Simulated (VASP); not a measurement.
# YHSe (P-6m2) in VASP: further runs

YHSe is run at these levels: BLYP, LDA, r2SCAN; tasks: single point.

Everything below comes from runs of VASP 6.6.1. Logs are shortened: lines on timing, memory, paths and dates and some standing lists are left out, and cuts for length are marked.

## Step 1: The cell of the first run

It takes space group P-6m2 (No. 187, hexagonal). The conventional cell has a = 3.841 Å, b = 3.841 Å, c = 3.916 Å, α = 90.00°, β = 90.00°, γ = 120.00°. Within 2.9 Å of Y (site symmetry -6m2) lie 3 H at 2.22 Å. H (site symmetry -6m2) has 3 Y at 2.22 Å within 2.9 Å. Se (site symmetry -6m2) has 6 H at 2.96 Å and 6 Y at 2.96 Å and 6 Se at 3.84 Å within 3.9 Å.

## Step 2: Single point, BLYP

Input file INCAR:

```
SYSTEM = YHSe
AGGAC    = 1.0          
AGGAX    = 1.0          
ALDAC    = 0.0          
ALDAX    = 1.0          
ALGO     = Normal         ! electronic algorithm
EDIFF    = 1E-6           ! SCF threshold, eV
ENCUT    = 520            ! plane-wave cutoff, eV
GGA      = B5             ! functional
ISIF     = 2              ! what is computed and relaxed
ISMEAR   = 0              ! smearing method
LASPH    = .TRUE.         ! aspherical terms in the spheres
LCHARG   = .FALSE.        ! write CHGCAR
LREAL    = .FALSE.        ! projectors in reciprocal space
LWAVE    = .FALSE.        ! write WAVECAR
NBANDS   = 16             ! bands
NELM     = 80             ! most SCF steps
PREC     = Accurate       ! precision mode
SIGMA    = 0.01           ! smearing width, eV
```

Input file KPOINTS:

```
k-points
0
G
  3 3 3
  0 0 0
```

Input file POSCAR:

```
YHSe
1.0
    3.8409310000      0.0000000000      0.0000000000
   -1.9204655000      3.3263438202      0.0000000000
    0.0000000000      0.0000000000      3.9155500000
Y H Se
1 1 1
Direct
    0.0000000000      0.0000000000      0.0000000000
    0.3333333333      0.6666666667      0.0000000000
    0.6666666667      0.3333333333      0.5000000000
```

Potentials or basis: VASP PAW PBE potentials, release 64 (Y_sv, H, Se).

The run is started by

```bash
$ cat potpaw_PBE.64/Y_sv/POTCAR potpaw_PBE.64/H/POTCAR potpaw_PBE.64/Se/POTCAR > POTCAR
$ mpirun -np 1 vasp_std > vasp.out
```

OUTCAR:

```text
SYSTEM = YHSe
   EDIFF = 1E-6
   ENCUT = 520
   GGA = B5
   ISIF = 2
   ISMEAR = 0
   LASPH = .TRUE.
   LREAL = .FALSE.
   NELM = 80
   PREC = Accurate

 ion  position               nearest neighbor table
   1  0.000  0.000  0.000-   2 2.22   2 2.22   2 2.22   3 2.96   3 2.96   3 2.96   3 2.96   3 2.96
                             3 2.96
   2  0.333  0.667  0.000-   1 2.22   1 2.22   1 2.22
   3  0.667  0.333  0.500-   1 2.96   1 2.96   1 2.96   1 2.96   1 2.96   1 2.96

  LATTYP: Found a hexagonal cell.
 ALAT       =     3.8409310000
 C/A-ratio  =     1.0194273211

  Lattice vectors:

 A1 = (   3.8409310000,   0.0000000000,   0.0000000000)
 A2 = (  -1.9204655000,   3.3263438202,   0.0000000000)
 A3 = (   0.0000000000,   0.0000000000,   3.9155500000)

Analysis of symmetry for initial positions (statically):
=====================================================================
 Subroutine PRICEL returns:
 Original cell was already a primitive cell.

 Routine SETGRP: Setting up the symmetry group for a
 hexagonal supercell.

 Subroutine GETGRP returns: Found 12 space group operations
 (whereof 12 operations were pure point group operations)
 out of a pool of 24 trial point group operations.

The static configuration has the point symmetry D_3h.

Analysis of symmetry for dynamics (positions and initial velocities):
=====================================================================
 Subroutine PRICEL returns:
 Original cell was already a primitive cell.

 Routine SETGRP: Setting up the symmetry group for a
 hexagonal supercell.

 Subroutine GETGRP returns: Found 12 space group operations
 (whereof 12 operations were pure point group operations)
 out of a pool of 24 trial point group operations.

The dynamic configuration has the point symmetry D_3h.

 Subroutine INISYM returns: Found 12 space group operations
 (whereof 12 operations are pure point group operations),
 and found     1 'primitive' translations

----------------------------------------------------------------------------------------

                                     Primitive cell

  volume of cell :      50.0261

  direct lattice vectors                    reciprocal lattice vectors
     3.840931000  0.000000000  0.000000000     0.260353544  0.150315189  0.000000000
    -1.920465500  3.326343820  0.000000000     0.000000000  0.300630378  0.000000000
     0.000000000  0.000000000  3.915550000     0.000000000  0.000000000  0.255391963

  length of vectors
     3.840931000  3.840931000  3.915550000     0.300630378  0.300630378  0.255391963

  position of ions in fractional coordinates (direct lattice)
     0.000000000  0.000000000  0.000000000
     0.333333333  0.666666667  0.000000000
     0.666666667  0.333333333  0.500000000

  ion indices of the primitive-cell ions
   primitive index   ion index
                 1           1
                 2           2
                 3           3

----------------------------------------------------------------------------------------

 KPOINTS: k-points

Automatic generation of k-mesh.
 Grid dimensions read from file:
 generate k-points for:    3    3    3

 Generating k-lattice:

  Cartesian coordinates                     Fractional coordinates (reciprocal lattice)
     0.086784515  0.050105063  0.000000000     0.333333333 -0.000000000  0.000000000
     0.000000000  0.100210126  0.000000000     0.000000000  0.333333333  0.000000000
     0.000000000  0.000000000  0.085130654     0.000000000  0.000000000  0.333333333

  Length of vectors
     0.100210126  0.100210126  0.085130654

  Shift w.r.t. Gamma in fractional coordinates (k-lattice)
     0.000000000  0.000000000  0.000000000

 Subroutine IBZKPT returns following result:
 ===========================================

 Found      6 irreducible k-points:

 Following reciprocal coordinates:
            Coordinates               Weight
  0.000000  0.000000  0.000000      1.000000
  0.333333  0.000000  0.000000      6.000000
  0.333333  0.333333  0.000000      2.000000
  0.000000  0.000000  0.333333      2.000000
  0.333333  0.000000  0.333333     12.000000
  0.333333  0.333333  0.333333      4.000000
   k-points           NKPTS =      6   k-points in BZ     NKDIM =      6   number of bands    NBANDS=     16
   number of dos      NEDOS =    301   number of ions     NIONS =      3
   total plane-waves  NPLWV =  27000
   dimension x,y,z NGX =    30 NGY =   30 NGZ =   30
   dimension x,y,z NGXF=    60 NGYF=   60 NGZF=   60
   ions per type =               1   1   1
   NGX,Y,Z   is equivalent  to a cutoff of  12.98, 12.98, 12.74 a.u.
   NGXF,Y,Z  is equivalent  to a cutoff of  25.97, 25.97, 25.47 a.u.
 SYSTEM =  YHSe
   PREC   = accura    normal or accurate (medium, high low for compatibility)
   ISTART =      0    job   : 0-new  1-cont  2-samecut
   ICHARG =      2    charge: 1-file 2-atom 10-const
   ISPIN  =      1    spin polarized calculation?
   LNONCOLLINEAR =      F non collinear calculations
   LSORBIT =      F    spin-orbit coupling
   LASPH  =      T    aspherical Exc in radial PAW
   ENCUT  =  520.0 eV  38.22 Ry    6.18 a.u.   7.14  7.14  7.28*2*pi/ulx,y,z
   NELM   =     80;   NELMIN=  2; NELMDL= -5     # of ELM steps
   EDIFF  = 0.1E-05   stopping-criterion for ELM
   LREAL  =      F    real-space projection
[... 7 lines left out ...]
   TEBEG  =    0.0;   TEEND  =   0.0 temperature during run
   PSTRESS=    0.0 pullay stress
   NELECT =      18.0000    total number of electrons
   NUPDOWN=      -1.0000    fix difference up-down
   EMIN   =  10.00;   EMAX   =-10.00  energy-range for DOS
   EFERMI =   0.00;   METHOD = LEGACY
   ISMEAR =     0;   SIGMA  =   0.01  broadening in eV -4-tet -1-fermi 0-gaus
   EFERMI_NEDOS =   21; number of points for ismear=-14 and -15
   IALGO  =     38    algorithm
   IMIX   =      4    mixing-type and parameters
     AMIX     =   0.40;   BMIX     =  1.00
     AMIX_MAG =   1.60;   BMIX_MAG =  1.00
  volume/ion in A,a.u.               =      16.68       112.53
  Fermi-wavevector in a.u.,A,eV,Ry     =   1.164395  2.200387 18.446981  1.355815
  Thomas-Fermi vector in A             =   2.300933
   LORBIT       =      0    0 simple, 1 ext, 2 COOP (PROOUT), +10 PAW based schemes
   GGA     = B5    functional components
   LHFCALC =     F    Hartree Fock is set to
   AEXX    =    0.0000 exact exchange contribution
   IVDW    =     0    specifies the selected vdW correction
   LEPSILON=     F    determine dielectric tensor
   LRPA    =     F    only Hartree local field effects (RPA)
 non-spin polarized calculation
 Gauss-broadening in eV      SIGMA  =   0.01
  energy-cutoff  :      520.00
  volume of cell :       50.03
 maximum number of plane-waves:      1359
 NGX is ok and might be reduce to    30
   NGX = 15   NGY = 15   NGZ = 15

 number of electron      18.0000002 magnetization

 Free energy of the ion-electron system (eV)
  ---------------------------------------------------
  ext. energy  EPLUGINS =         0.00000000
  ---------------------------------------------------
  free energy    TOTEN  =       -16.08884288 eV

  energy without entropy =      -16.08884288  energy(sigma->0) =      -16.08884288

 E-fermi :   4.1238     XC(G=0):  -9.6298

 val. band max:        3.9733685611   @ k =   0.0000   0.0000   0.3333
 cond. band min:       5.9958110425   @ k =   0.0000   0.0000   0.0000
 fundamental gap:      2.0224424814
 Fermi energy:         4.1237561054

 k-point     1 :       0.0000    0.0000    0.0000
  band No.  band energies     occupation
      1     -37.8478      2.00000
      2     -17.8961      2.00000
      3     -17.7851      2.00000
      4     -17.7851      2.00000
      5      -8.7005      2.00000
      6       0.7638      2.00000
[... 8 lines left out ...]
     15      11.5911      0.00000
     16      13.6207      0.00000

 k-point     2 :       0.3333    0.0000    0.0000
  band No.  band energies     occupation
      1     -37.8320      2.00000
      2     -18.0188      2.00000
      3     -17.8654      2.00000
      4     -17.8308      2.00000
      5      -8.0460      2.00000
      6      -0.3772      2.00000
[... 8 lines left out ...]
     15      12.0176      0.00000
     16      14.1310      0.00000

 k-point     3 :       0.3333    0.3333    0.0000
  band No.  band energies     occupation
      1     -37.8241      2.00000
      2     -17.9969      2.00000
      3     -17.9907      2.00000
      4     -17.8500      2.00000
      5      -7.6991      2.00000
      6      -0.0231      2.00000
[... 8 lines left out ...]
     15      12.4673      0.00000
     16      13.3945      0.00000

 k-point     4 :       0.0000    0.0000    0.3333
  band No.  band energies     occupation
      1     -37.8417      2.00000
      2     -18.0456      2.00000
      3     -17.7740      2.00000
      4     -17.7740      2.00000
      5      -8.1260      2.00000
      6      -1.2331      2.00000
[... 8 lines left out ...]
     15      11.6473      0.00000
     16      15.2416      0.00000

 k-point     5 :       0.3333    0.0000    0.3333
  band No.  band energies     occupation
      1     -37.8262      2.00000
      2     -17.9970      2.00000
      3     -17.9785      2.00000
      4     -17.8174      2.00000
      5      -7.8757      2.00000
      6      -0.1405      2.00000
[... 8 lines left out ...]
     15      11.6375      0.00000
     16      13.8681      0.00000

 k-point     6 :       0.3333    0.3333    0.3333
  band No.  band energies     occupation
      1     -37.8185      2.00000
      2     -17.9721      2.00000
      3     -17.9618      2.00000
      4     -17.9575      2.00000
      5      -7.7433      2.00000
      6       0.3272      2.00000
[... 8 lines left out ...]
     15      11.3134      0.00000
     16      13.4915      0.00000

------------------------ aborting loop because EDIFF is reached ----------------------------------------

  FORCE on cell =-STRESS in cart. coord.  units (eV):
  Direction    XX          YY          ZZ          XY          YZ          ZX
  --------------------------------------------------------------------------------------
  -------------------------------------------------------------------------------------
  Total        1.5801016      1.5801016      1.6450953      0.0000000     -0.0000000      0.0000000
  in kB       50.6056712     50.6056712     52.6872138      0.0000000     -0.0000000      0.0000000
  external PRESSURE =      51.2995187 kB  Pullay stress =       0.0000000 kB

 VOLUME and BASIS-vectors are now :
 -----------------------------------------------------------------------------
  energy-cutoff  :      520.00
  volume of cell :       50.03
      direct lattice vectors                 reciprocal lattice vectors
     3.840931000  0.000000000  0.000000000     0.260353544  0.150315189  0.000000000
    -1.920465500  3.326343820  0.000000000     0.000000000  0.300630378  0.000000000
     0.000000000  0.000000000  3.915550000     0.000000000  0.000000000  0.255391963

 POSITION                                       TOTAL-FORCE (eV/Angst)
 -----------------------------------------------------------------------------------
      0.00000      0.00000      0.00000         0.000000      0.000000      0.000000
     -0.00000      2.21756      0.00000         0.000000     -0.000000      0.000000
      1.92047      1.10878      1.95778        -0.000000     -0.000000      0.000000
 -----------------------------------------------------------------------------------
    total drift:                               -0.000000      0.000000      0.000000

  FREE ENERGIE OF THE ION-ELECTRON SYSTEM (eV)
  ---------------------------------------------------
  free  energy   TOTEN  =       -16.0888428815 eV

  energy  without entropy=      -16.0888428815  energy(sigma->0) =      -16.08884288
```

Run time: 22 s. Hardware: 1 thread of Intel Xeon 6455B, shared host; peak memory 0.18 GiB.

Results:

| Property | Result |
| --- | --- |
| Free energy | -16.0888 eV |
| Pressure | 5.1 GPa |
| Band gap on the k mesh | 2.02 eV, indirect (least direct gap 2.47 eV) |

Stress tensor (GPa, compression positive):
```
5.06 0.00 0.00
0.00 5.06 0.00
0.00 0.00 5.27
```

Levels at points of the mesh, in eV from the valence-band top:
```
           k point  band 7  band 8  band 9  band 10  band 11  band 12
(0.00, 0.00, 0.00)   -1.17   -1.05   -1.05     2.02     4.25     4.25
```

Caveat: the k points lie up to 0.63 Å⁻¹ apart; the PAW data sets were made with another functional, which shifts forces and pressure a little.

(Part 1 of 2 ends here.)
